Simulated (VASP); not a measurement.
# K3Rb (Fm-3m) in VASP: a series of runs

The runs below take K3Rb through single point, with PBEsol+D3(BJ).

Everything below comes from runs of VASP 6.6.1. Logs are shortened: lines on timing, memory, paths and dates and some standing lists are left out, and cuts for length are marked.

## Step 1: Starting point

The structure is cubic, space group Fm-3m (No. 225). Conventional cell: a = 10.362 Å, b = 10.362 Å, c = 10.362 Å, α = 90.00°, β = 90.00°, γ = 90.00°. K (site symmetry -43m) is surrounded by 4 K at 4.49 Å and 4 Rb at 4.49 Å. K (site symmetry m-3m) has 8 K at 4.49 Å as nearest neighbours. Rb (site symmetry m-3m) has 8 K at 4.49 Å as nearest neighbours.

The cell comes from a database or a generator and needn't be the stable form of this composition.

## Step 2: Single point, PBEsol+D3(BJ)

Contents of INCAR:

```
SYSTEM = K3Rb
  PREC = Accurate
  ENCUT = 520
  EDIFF = 1E-6
  ISMEAR = 0
  SIGMA = 0.1
  LREAL = .False.
  LASPH = .True.
  NELM = 100
  ALGO = Normal
  ISIF = 2
  LWAVE = .False.
  LCHARG = .False.
  GGA = PS
  IVDW = 12
  NBANDS = 26
```

Contents of KPOINTS:

```
Automatic mesh
0
Gamma
  4 4 4
  0 0 0
```

Contents of POSCAR:

```
K3Rb
1.0
    0.0000000000      5.1809890008      5.1809890008
    5.1809890008      0.0000000000      5.1809890008
    5.1809890008      5.1809890008      0.0000000000
K Rb
3 1
Direct
    0.2500000000      0.2500000000      0.2500000000
    0.7500000000      0.7500000000      0.7500000000
    0.5000000000      0.5000000000      0.5000000000
    0.0000000000      0.0000000000      0.0000000000
```

Potentials or basis: VASP PAW PBE potentials, release 64 (K_sv, Rb_sv).

The run is started by

```bash
cat potpaw_PBE.64/K_sv/POTCAR potpaw_PBE.64/Rb_sv/POTCAR > POTCAR
mpirun -np 1 vasp_std > vasp.out
```

OUTCAR:

```text
SYSTEM = K3Rb
   PREC = Accurate
   ENCUT = 520
   EDIFF = 1E-6
   ISMEAR = 0
   LREAL = .False.
   LASPH = .True.
   NELM = 100
   ISIF = 2
   GGA = PS
   IVDW = 12
 IVDW          = 12

 ion  position               nearest neighbor table
   1  0.250  0.250  0.250-   4 4.49   4 4.49   4 4.49   4 4.49
   2  0.750  0.750  0.750-   4 4.49   4 4.49   4 4.49   4 4.49
   3  0.500  0.500  0.500-
   4  0.000  0.000  0.000-   2 4.49   2 4.49   2 4.49   1 4.49   2 4.49   1 4.49   1 4.49   1 4.49

  LATTYP: Found a face centered cubic cell.
 ALAT       =    10.3619780016

  Lattice vectors:

 A1 = (   0.0000000000,   5.1809890008,   5.1809890008)
 A2 = (   5.1809890008,   0.0000000000,   5.1809890008)
 A3 = (   5.1809890008,   5.1809890008,   0.0000000000)

Analysis of symmetry for initial positions (statically):
=====================================================================
 Subroutine PRICEL returns:
 Original cell was already a primitive cell.

 Routine SETGRP: Setting up the symmetry group for a
 face centered cubic supercell.

 Subroutine GETGRP returns: Found 48 space group operations
 (whereof 48 operations were pure point group operations)
 out of a pool of 48 trial point group operations.

The static configuration has the point symmetry O_h .

Analysis of symmetry for dynamics (positions and initial velocities):
=====================================================================
 Subroutine PRICEL returns:
 Original cell was already a primitive cell.

 Routine SETGRP: Setting up the symmetry group for a
 face centered cubic supercell.

 Subroutine GETGRP returns: Found 48 space group operations
 (whereof 48 operations were pure point group operations)
 out of a pool of 48 trial point group operations.

The dynamic configuration has the point symmetry O_h .

 Subroutine INISYM returns: Found 48 space group operations
 (whereof 48 operations are pure point group operations),
 and found     1 'primitive' translations

----------------------------------------------------------------------------------------

                                     Primitive cell

  volume of cell :     278.1429

  direct lattice vectors                    reciprocal lattice vectors
     0.000000000  5.180989001  5.180989001    -0.096506671  0.096506671  0.096506671
     5.180989001  0.000000000  5.180989001     0.096506671 -0.096506671  0.096506671
     5.180989001  5.180989001  0.000000000     0.096506671  0.096506671 -0.096506671
[... 71 lines left out ...]
   EDIFF  = 0.1E-05   stopping-criterion for ELM
   LREAL  =      F    real-space projection
   EDIFFG = 0.1E-04   stopping-criterion for IOM
   NSW    =      0    number of steps for IOM
   IBRION =     -1    ionic relax: 0-MD 1-quasi-New 2-CG
   NFREE  =      0    steps in history (QN), initial steepest desc. (CG)
   ISIF   =      2    stress and relaxation
   ISYM   =      2    0-nonsym 1-usesym 2-fastsym
   POTIM  = 0.5000    time-step for ionic-motion
   TEBEG  =    0.0;   TEEND  =   0.0 temperature during run
   PSTRESS=    0.0 pullay stress
   NELECT =      36.0000    total number of electrons
   NUPDOWN=      -1.0000    fix difference up-down
   EMIN   =  10.00;   EMAX   =-10.00  energy-range for DOS
   EFERMI =   0.00;   METHOD = LEGACY
   ISMEAR =     0;   SIGMA  =   0.10  broadening in eV -4-tet -1-fermi 0-gaus
   EFERMI_NEDOS =   21; number of points for ismear=-14 and -15
   IALGO  =     38    algorithm
   IMIX   =      4    mixing-type and parameters
     AMIX     =   0.40;   BMIX     =  1.00
     AMIX_MAG =   1.60;   BMIX_MAG =  1.00
  volume/ion in A,a.u.               =      69.54       469.25
  Fermi-wavevector in a.u.,A,eV,Ry     =   0.828107  1.564895  9.330342  0.685761
  Thomas-Fermi vector in A             =   1.940426
   LORBIT       =      0    0 simple, 1 ext, 2 COOP (PROOUT), +10 PAW based schemes
   GGA     = PS    functional components
   LHFCALC =     F    Hartree Fock is set to
   AEXX    =    0.0000 exact exchange contribution
   IVDW    =    12    specifies the selected vdW correction
   LEPSILON=     F    determine dielectric tensor
   LRPA    =     F    only Hartree local field effects (RPA)
 non-spin polarized calculation
 Gauss-broadening in eV      SIGMA  =   0.10
  energy-cutoff  :      520.00
  volume of cell :      278.14
 maximum number of plane-waves:      7583
   NGX = 27   NGY = 27   NGZ = 27

 number of electron      35.9999999 magnetization

 Free energy of the ion-electron system (eV)
  ---------------------------------------------------
  ext. energy  EPLUGINS =         0.00000000
  ---------------------------------------------------
  free energy    TOTEN  =        -4.40341771 eV

  energy without entropy =       -4.38304940  energy(sigma->0) =       -4.39323355

 E-fermi :   0.1151     XC(G=0):  -5.9390

 val. band max:        0.1038268457   @ k =  -0.2500   0.2500   0.0000
 cond. band min:       0.3137492570   @ k =   0.5000   0.2500   0.0000
 fundamental gap:      0.2099224114
 Fermi energy:         0.1151289424

 k-point     1 :       0.0000    0.0000    0.0000
  band No.  band energies     occupation
      1     -31.8509      2.00000
      2     -31.8497      2.00000
      3     -31.8033      2.00000
      4     -28.5808      2.00000
      5     -15.4038      2.00000
      6     -15.4038      2.00000
[... 221 lines left out ...]
     25       3.2164      0.00000
     26       3.4077      0.00000

------------------------ aborting loop because EDIFF is reached ----------------------------------------

 Edisp (eV)   -0.54965

 E8    (eV) :    -0.4154

  FORCE on cell =-STRESS in cart. coord.  units (eV):
  Direction    XX          YY          ZZ          XY          YZ          ZX
  --------------------------------------------------------------------------------------
  -------------------------------------------------------------------------------------
  Total      -0.05206    -0.05206    -0.05206     0.00000     0.00000    -0.00000
  in kB      -0.29990    -0.29990    -0.29990     0.00000     0.00000    -0.00000
  external pressure =       -0.30 kB  Pullay stress =        0.00 kB

 VOLUME and BASIS-vectors are now :
 -----------------------------------------------------------------------------
  energy-cutoff  :      520.00
  volume of cell :      278.14
      direct lattice vectors                 reciprocal lattice vectors
     0.000000000  5.180989001  5.180989001    -0.096506671  0.096506671  0.096506671
     5.180989001  0.000000000  5.180989001     0.096506671 -0.096506671  0.096506671
     5.180989001  5.180989001  0.000000000     0.096506671  0.096506671 -0.096506671

 POSITION                                       TOTAL-FORCE (eV/Angst)
 -----------------------------------------------------------------------------------
      2.59049      2.59049      2.59049         0.000000      0.000000      0.000000
      7.77148      7.77148      7.77148        -0.000000     -0.000000     -0.000000
      5.18099      5.18099      5.18099         0.000000      0.000000      0.000000
      0.00000      0.00000      0.00000         0.000000      0.000000      0.000000
 -----------------------------------------------------------------------------------
    total drift:                                0.000000      0.000000      0.000000

  FREE ENERGIE OF THE ION-ELECTRON SYSTEM (eV)
  ---------------------------------------------------
  free  energy   TOTEN  =        -4.9530690784 eV

  energy  without entropy=       -4.9327007632  energy(sigma->0) =       -4.94288492
```

It used 66 s of CPU time on 1 thread of Intel Xeon 6975P-C, on a shared host, which was overloaded at the time.

Results:

* Free energy: -4.9531 eV
* Pressure: 0.0 GPa
* Band gap on the k mesh: none (metal or under the smearing width)
* Dispersion energy per atom: -0.137 eV

Caveat: three body term missing; the PAW data sets were made with another functional, which shifts forces and pressure a little; pairwise dispersion overbinds metals, which lowers pressure and volume.

## Step 3: Single point, PBEsol+D3(BJ)

This run uses another cell than the first one, of 81.03 Å³/atom, 1.165 times its volume.

Contents of INCAR:

```
PREC = Accurate
ENCUT = 520
EDIFF = 1E-6
ISMEAR = 0
SIGMA = 0.1
LREAL = F
LASPH = T
NELM = 60
ALGO = Normal
ISIF = 2
LWAVE = F
LCHARG = T
GGA = PS
IVDW = 12
LELF = T
LVHAR = T
NBANDS = 26
```

Contents of KPOINTS:

```
Automatic mesh
0
Gamma
  4 4 4
```

Contents of POSCAR:

```
K3Rb
1.0
    0.0000000000      5.4521000000      5.4521000000
    5.4521000000      0.0000000000      5.4521000000
    5.4521000000      5.4521000000      0.0000000000
K Rb
3 1
Direct
    0.2500000000      0.2500000000      0.2500000000
    0.7500000000      0.7500000000      0.7500000000
    0.5000000000      0.5000000000      0.5000000000
    0.0000000000      0.0000000000      0.0000000000
```

Potentials or basis: VASP PAW PBE potentials, release 64 (K_sv, Rb_sv).

The run is started by

```bash
cat potpaw_PBE.64/K_sv/POTCAR potpaw_PBE.64/Rb_sv/POTCAR > POTCAR
mpirun -np 1 vasp_std > vasp.out
```

It took 2.2 min on 1 thread of Intel Xeon 6975P-C, shared host; peak memory 0.51 GiB.

Results (log left out):

```
Free energy                : -4.8757 eV
Pressure                   : -0.5 GPa
Band gap on the k mesh     : none (metal or under the smearing width)
Dispersion energy per atom : -0.118 eV
```

Levels at points of the mesh, in eV from the Fermi level:
```tsv
k point	band 16	band 17	band 18	band 19	band 20	band 21
(0.00, 0.00, 0.00)	-12.86	-2.04	1.31	1.31	1.31	1.52
(0.50, 0.00, 0.00)	-12.86	-0.99	-0.97	1.11	1.11	1.31
(0.50, 0.50, 0.00)	-12.86	-0.67	-0.63	0.34	0.45	0.70
```

Caveat: three body term missing; the PAW data sets were made with another functional, which shifts forces and pressure a little; pairwise dispersion overbinds metals, which lowers pressure and volume.
